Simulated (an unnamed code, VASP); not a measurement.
## HfS2: VASP beside the unnamed code

Wanted: the spread between two codes on one cell, functional and k mesh. The cell is taken from a series of runs on this material, whose earlier steps may have relaxed, scaled, displaced or heated it; both programs get it as it stands.

Method: plane waves, with VASP 6.6.1 beside it; PBE with D3(BJ), in the unnamed code.

### 1. The structure

It takes space group P-3m1 (No. 164, trigonal). The conventional cell has a = 3.601 Å, b = 3.601 Å, c = 5.999 Å, α = 90.00°, β = 90.00°, γ = 120.00°. Nearest to S lie 3 Hf at 2.54 Å. Hf has 6 S at 2.54 Å nearest. Farther neighbours and most contacts between anions are not listed.

### 2. VASP: zone-centre phonons, PBE with D3(BJ)

Second derivatives magnify differences that forces hide, and they need a tight electronic threshold.

Lines of VASP's logs that name or quote its potential files are left out.

Contents of INCAR:

```
SYSTEM = HfS2
PREC = Accurate
ENCUT = 500
EDIFF = 1E-08
NELM = 120
ISMEAR = 0
SIGMA = 0.01
LREAL = .FALSE.
ALGO = Normal
GGA = PE
IVDW = 12
NBANDS = 17
LASPH = .TRUE.
LORBIT = 11
LWAVE = .FALSE.
LCHARG = .FALSE.
ISIF = 2
IBRION = 6
NFREE = 2
POTIM = 0.015
NSW = 1
GGA_COMPAT = .FALSE.
EFERMI = MIDGAP
KPAR = 2
```

Contents of POSCAR:

```
HfS2
1.0
    3.6014193746      0.0000000000      0.0000000000
   -1.8007096873      3.1189206681      0.0000000000
    0.0000000000      0.0000000000      5.9988392195
S Hf
2 1
Direct
    0.6666666675      0.3333333325      0.7558798685
    0.3333333325      0.6666666675      0.2441201315
    0.0000000000      0.0000000000      0.0000000000
```

Contents of KPOINTS:

```
Automatic mesh
0
Gamma
12 12 8
0 0 0
```

The projector-augmented-wave data sets are S and Hf_pv (PBE family, release 64).

Started as:

```
> mpirun -np 2 vasp_std
```

Numbers of over 12 decimals in the logs are rounded to 6 here.

What it wrote:

```text
[banner, memory and clock lines left out]
running    2 mpi-ranks, on    1 nodes
 distrk:  each k-point on    1 cores,    2 groups
 distr:  one band on    1 cores,    1 groups

 POSCAR found type information on POSCAR S Hf
 POSCAR found :  2 types and       3 ions
 LDA part: xc-table for (Slater+PW92), standard interpolation
 POSCAR, INCAR and KPOINTS ok, starting setup
 FFT: planning ... GRIDC
 FFT: planning ... GRID_SOFT
 FFT: planning ... GRID
 WAVECAR not read
 entering main loop
       N       E                     dE             d eps       ncg     rms          rms(c)
DAV:   1     0.912036410297E+02    0.91204E+02   -0.10736E+04  4470   0.111E+03
DAV:   2    -0.193764993397E+02   -0.11058E+03   -0.10788E+03  5825   0.239E+02
DAV:   3    -0.246112104682E+02   -0.52347E+01   -0.52199E+01  6071   0.460E+01
DAV:   4    -0.246728572920E+02   -0.61647E-01   -0.61610E-01  6243   0.576E+00
DAV:   5    -0.246741802982E+02   -0.13230E-02   -0.13227E-02  6324   0.782E-01    0.498E+01
DAV:   6    -0.229949214542E+02    0.16793E+01   -0.47053E+00  5182   0.105E+01    0.371E+01
DAV:   7    -0.229542408694E+02    0.40681E-01   -0.16665E+00  6102   0.750E+00    0.330E+00
DAV:   8    -0.228990180123E+02    0.55223E-01   -0.24858E-01  5418   0.290E+00    0.183E+00
DAV:   9    -0.228954824903E+02    0.35355E-02   -0.29201E-02  5903   0.101E+00    0.676E-01
DAV:  10    -0.228956316814E+02   -0.14919E-03   -0.31003E-03  5611   0.303E-01    0.332E-01
DAV:  11    -0.228957057910E+02   -0.74110E-04   -0.17190E-04  5897   0.889E-02    0.220E-01
DAV:  12    -0.228956957691E+02    0.10022E-04   -0.46830E-05  5595   0.368E-02    0.308E-02
DAV:  13    -0.228956982827E+02   -0.25136E-05   -0.65803E-06  5929   0.153E-02    0.703E-03
DAV:  14    -0.228956985353E+02   -0.25257E-06   -0.58643E-07  5882   0.474E-03    0.395E-03
DAV:  15    -0.228956985932E+02   -0.57910E-07   -0.42037E-08  6192   0.111E-03    0.162E-03
DAV:  16    -0.228956986274E+02   -0.34225E-07   -0.28168E-08  4967   0.935E-04    0.839E-04
DAV:  17    -0.228956986134E+02    0.14001E-07   -0.95078E-10  3788   0.173E-04    0.810E-04
DAV:  18    -0.228956986104E+02    0.29477E-08   -0.34099E-10  2750   0.101E-04
   1 F= -.23875659E+02 E0= -.23875659E+02  d E =0.000000E+00
[... from here on, the cycles between the ionic steps are left out ...]
   2 F= -.23875136E+02 E0= -.23875136E+02  d E =0.000000E+00
   3 F= -.23875136E+02 E0= -.23875136E+02  d E =0.000000E+00
   4 F= -.23875521E+02 E0= -.23875521E+02  d E =0.000000E+00
   5 F= -.23873466E+02 E0= -.23873466E+02  d E =0.000000E+00
   6 F= -.23875254E+02 E0= -.23875254E+02  d E =0.000000E+00
   7 F= -.23875254E+02 E0= -.23875254E+02  d E =0.000000E+00
   8 F= -.23873824E+02 E0= -.23873824E+02  d E =0.000000E+00
 Finite differences progress:
  Degree of freedom:   4/  4
  Displacement:        1/  2
  Total:               7/  8
 bond charge predicted
       N       E                     dE             d eps       ncg     rms          rms(c)
DAV:   1    -0.228812335935E+02    0.12628E-01   -0.25992E+00  4468   0.124E+01    0.959E-01
DAV:   2    -0.228939349789E+02   -0.12701E-01   -0.15036E-01  5418   0.268E+00    0.432E-01
DAV:   3    -0.228939720591E+02   -0.37080E-04   -0.23308E-03  5937   0.399E-01    0.241E-01
DAV:   4    -0.228938717426E+02    0.10032E-03   -0.32839E-04  6212   0.105E-01    0.135E-01
DAV:   5    -0.228938590774E+02    0.12665E-04   -0.11611E-04  5636   0.761E-02    0.706E-02
DAV:   6    -0.228938608647E+02   -0.17873E-05   -0.96360E-06  6116   0.223E-02    0.405E-02
DAV:   7    -0.228938619372E+02   -0.10725E-05   -0.10405E-05  4869   0.165E-02    0.152E-02
DAV:   8    -0.228938615841E+02    0.35307E-06   -0.13323E-06  5044   0.662E-03    0.832E-03
DAV:   9    -0.228938615915E+02   -0.73733E-08   -0.32304E-07  5554   0.297E-03    0.286E-03
DAV:  10    -0.228938616031E+02   -0.11612E-07   -0.12039E-08  4151   0.722E-04    0.209E-03
DAV:  11    -0.228938616016E+02    0.15118E-08   -0.79724E-09  3321   0.580E-04
   9 F= -.23873824E+02 E0= -.23873824E+02  d E =0.000000E+00
 Finite differences progress:
  Degree of freedom:   4/  4
  Displacement:        2/  2
  Total:               8/  8
```

From OUTCAR (step 2):

```text
ion  position               nearest neighbor table
   1  0.667  0.333  0.756-   3 2.54   3 2.54   3 2.54
   2  0.333  0.667  0.244-   3 2.54   3 2.54   3 2.54
   3  0.000  0.000  0.000-   1 2.54   2 2.54   1 2.54   2 2.54   1 2.54   2 2.54

  LATTYP: Found a hexagonal cell.
 ALAT       =     3.6014193746
 C/A-ratio  =     1.6656874958

 Subroutine GETGRP returns: Found 12 space group operations
 (whereof 12 operations were pure point group operations)

The static configuration has the point symmetry D_3d.

 Found    131 irreducible k-points:

   k-points           NKPTS =    131   k-points in BZ     NKDIM =    131   number of bands    NBANDS=     17

   dimension x,y,z NGX =    28 NGY =   28 NGZ =   48
   dimension x,y,z NGXF=    56 NGYF=   56 NGZF=   96

   ENCUT  =  500.0 eV  36.75 Ry    6.06 a.u.   6.57  6.57 10.94*2*pi/ulx,y,z

   NELECT =      22.0000    total number of electrons

 k-points in reciprocal lattice and weights: Automatic mesh
   0.00000000  0.00000000  0.00000000       0.001
   0.08333333  0.00000000  0.00000000       0.005
   0.16666667 -0.00000000  0.00000000       0.005
   0.25000000  0.00000000  0.00000000       0.005
   0.33333333  0.00000000  0.00000000       0.005
   0.41666667 -0.00000000  0.00000000       0.005
   0.50000000  0.00000000  0.00000000       0.003
   0.08333333  0.08333333  0.00000000       0.005
   0.16666667  0.08333333  0.00000000       0.010
[...]
0.33333333  0.25000000  0.50000000       0.010
   0.33333333  0.33333333  0.50000000       0.002

 Edisp (eV)   -0.97996

 average (electrostatic) potential at core
       1 -87.3145       2 -87.2436       3 -39.2843

 E-fermi :   3.6948

 k-point     1 :       0.0000    0.0000    0.0000
  band No.  band energies     occupation
    ...
      7       0.5340      2.00000
      8       0.5340      2.00000
      9       3.1135      2.00000
     10       3.1815      2.00000
     11       3.1815      2.00000
     12       5.2308      0.00000
     13       5.2308      0.00000
     14       5.7325      0.00000
     15       8.6177      0.00000
     16       8.6177      0.00000
    ...

 k-point     2 :       0.0833    0.0000    0.0000
  band No.  band energies     occupation
    ...
      7       0.4149      2.00000
      8       0.5762      2.00000
      9       2.6435      2.00000
     10       2.9727      2.00000
     11       3.1482      2.00000
     12       5.2491      0.00000
     13       5.4801      0.00000
     14       5.8632      0.00000
     15       8.3119      0.00000
     16       8.6046      0.00000
    ...

 k-point     3 :       0.1667   -0.0000    0.0000
  band No.  band energies     occupation
    ...
      7       0.1746      2.00000
      8       0.6804      2.00000
      9       1.5791      2.00000
     10       2.5712      2.00000
     11       3.0737      2.00000
     12       5.0702      0.00000
     13       5.9828      0.00000
     14       6.2126      0.00000
     15       8.2869      0.00000
     16       8.6506      0.00000
    ...

 Edisp (eV)   -0.97996

  Total      -0.25198    -0.25198    -0.73234     0.00000     0.00000     0.00000
  in kB      -5.99141    -5.99141   -17.41323     0.00000     0.00000     0.00000
  external pressure =       -9.80 kB  Pullay stress =        0.00 kB

  energy-cutoff  :      500.00
  volume of cell :       67.38
      direct lattice vectors                 reciprocal lattice vectors
     3.601419375  0.000000000  0.000000000     0.277668301  0.160311868  0.000000000
    -1.800709687  3.118920668  0.000000000     0.000000000  0.320623737  0.000000000
     0.000000000  0.000000000  5.998839219     0.000000000  0.000000000  0.166698917

 POSITION                                       TOTAL-FORCE (eV/Angst)
 -----------------------------------------------------------------------------------
      1.80071      1.03964      4.53440        -0.000000      0.000000     -0.054711
     -0.00000      2.07928      1.46444        -0.000000      0.000000     -0.189952
      0.00000      0.00000     -0.01500         0.000000      0.000000      0.244663
 -----------------------------------------------------------------------------------
    total drift:                                0.000000      0.000000     -0.000054

  FREE ENERGIE OF THE ION-ELECTRON SYSTEM (eV)
  ---------------------------------------------------
  free  energy   TOTEN  =       -23.8738244283 eV

  energy  without entropy=      -23.8738244283  energy(sigma->0) =      -23.87382443

 Eigenvectors and eigenvalues of the dynamical matrix
 ----------------------------------------------------

   1 f  =    9.789322 THz    61.508122 2PiTHz  326.536623 cm-1    40.485363 meV
             X         Y         Z           dx          dy          dz
      1.800710  1.039640  4.534402     0.000000    0.000000   -0.707107
     -0.000000  2.079280  1.464437     0.000000   -0.000000    0.707107
      0.000000  0.000000  0.000000    -0.000000    0.000000   -0.000000

   2 f  =    9.190926 THz    57.748291 2PiTHz  306.576288 cm-1    38.010598 meV
             X         Y         Z           dx          dy          dz
      1.800710  1.039640  4.534402     0.000000   -0.000000   -0.606473
     -0.000000  2.079280  1.464437    -0.000000   -0.000000   -0.606473
      0.000000  0.000000  0.000000     0.000000    0.000000    0.514181

   3 f  =    7.583749 THz    47.650102 2PiTHz  252.966646 cm-1    31.363853 meV
             X         Y         Z           dx          dy          dz
      1.800710  1.039640  4.534402    -0.000003   -0.707107   -0.000000
     -0.000000  2.079280  1.464437     0.000003    0.707107    0.000000
      0.000000  0.000000  0.000000    -0.000000    0.000000    0.000000

   4 f  =    7.583749 THz    47.650102 2PiTHz  252.966646 cm-1    31.363853 meV
             X         Y         Z           dx          dy          dz
      1.800710  1.039640  4.534402    -0.707107    0.000003   -0.000000
     -0.000000  2.079280  1.464437     0.707107   -0.000003    0.000000
      0.000000  0.000000  0.000000    -0.000000   -0.000000    0.000000

   5 f  =    4.362311 THz    27.409209 2PiTHz  145.511036 cm-1    18.041061 meV
             X         Y         Z           dx          dy          dz
      1.800710  1.039640  4.534402     0.000000   -0.606246    0.000000
     -0.000000  2.079280  1.464437     0.000000   -0.606246    0.000000
      0.000000  0.000000  0.000000     0.000000    0.514716   -0.000000

   6 f  =    4.362311 THz    27.409209 2PiTHz  145.511036 cm-1    18.041061 meV
             X         Y         Z           dx          dy          dz
      1.800710  1.039640  4.534402     0.606246    0.000000    0.000000
     -0.000000  2.079280  1.464437     0.606246    0.000000   -0.000000
      0.000000  0.000000  0.000000    -0.514716   -0.000000    0.000000

   7 f/i=    0.000551 THz     0.003464 2PiTHz    0.018388 cm-1     0.002280 meV
             X         Y         Z           dx          dy          dz
      1.800710  1.039640  4.534402     0.000000   -0.000000    0.363581
     -0.000000  2.079280  1.464437     0.000000   -0.000000    0.363581
      0.000000  0.000000  0.000000     0.000000   -0.000000    0.857682

   8 f/i=    0.002985 THz     0.018757 2PiTHz    0.099579 cm-1     0.012346 meV
             X         Y         Z           dx          dy          dz
      1.800710  1.039640  4.534402     0.341970   -0.124590   -0.000000
     -0.000000  2.079280  1.464437     0.341970   -0.124590   -0.000000
      0.000000  0.000000  0.000000     0.805562   -0.293491   -0.000000

   9 f/i=    0.002985 THz     0.018757 2PiTHz    0.099579 cm-1     0.012346 meV
             X         Y         Z           dx          dy          dz
      1.800710  1.039640  4.534402    -0.124590   -0.341970   -0.000000
     -0.000000  2.079280  1.464437    -0.124590   -0.341970   -0.000000
      0.000000  0.000000  0.000000    -0.293491   -0.805562   -0.000000

 ELASTIC MODULI CONTR FROM IONIC RELAXATION (kBar)
 Direction    XX          YY          ZZ          XY          YZ          ZX
 --------------------------------------------------------------------------------
 XX        -444.3932   -292.8316   -639.1116      0.0000    234.6000     -0.0000
 YY        -292.8316   -444.3932   -639.1116     -0.0000   -234.6000      0.0000
 ZZ        -639.1116   -639.1116  -1108.1117     -0.0000     -0.0000      0.0000
 XY           0.0000     -0.0000     -0.0000    -75.7808     -0.0000    234.5999
 YZ         234.6000   -234.6000     -0.0000     -0.0000   -726.2681      0.0000
 ZX          -0.0000      0.0000      0.0000    234.5999      0.0000   -726.2669
 --------------------------------------------------------------------------------

 total charge
# of ion       s       p       d       tot
------------------------------------------
    1        1.343   2.427   0.000   3.770
    2        1.343   2.427   0.000   3.770
    3        0.311   6.531   1.443   8.286
--------------------------------------------------
tot          2.997  11.386   1.443  15.827

[... 3 further parts left out ...]
```

Harder data sets than Hf_pv exist (the GW ones), and pressures, volumes and forces can shift noticeably with them.

Levels, forces or a CONTCAR printed for this step are those of its last displaced cell, not of the structure at rest.

(Part 1 of 2 ends here.)

[Lines on the potential files, build, host, timing and source positions are cut from VASP's logs without a mark.]

[Logs are printed without paths, hosts, clocks, repeated set-up lines and the standing remarks that a program may print on its own settings, such as how far it seeks lower states.]

[Hosts, paths, dates, database ids (printed as entryN), source tags and the programs' standing remarks are cut or masked in the printed files.]

[VASP runs that did not converge can be left out without a line of their own.]
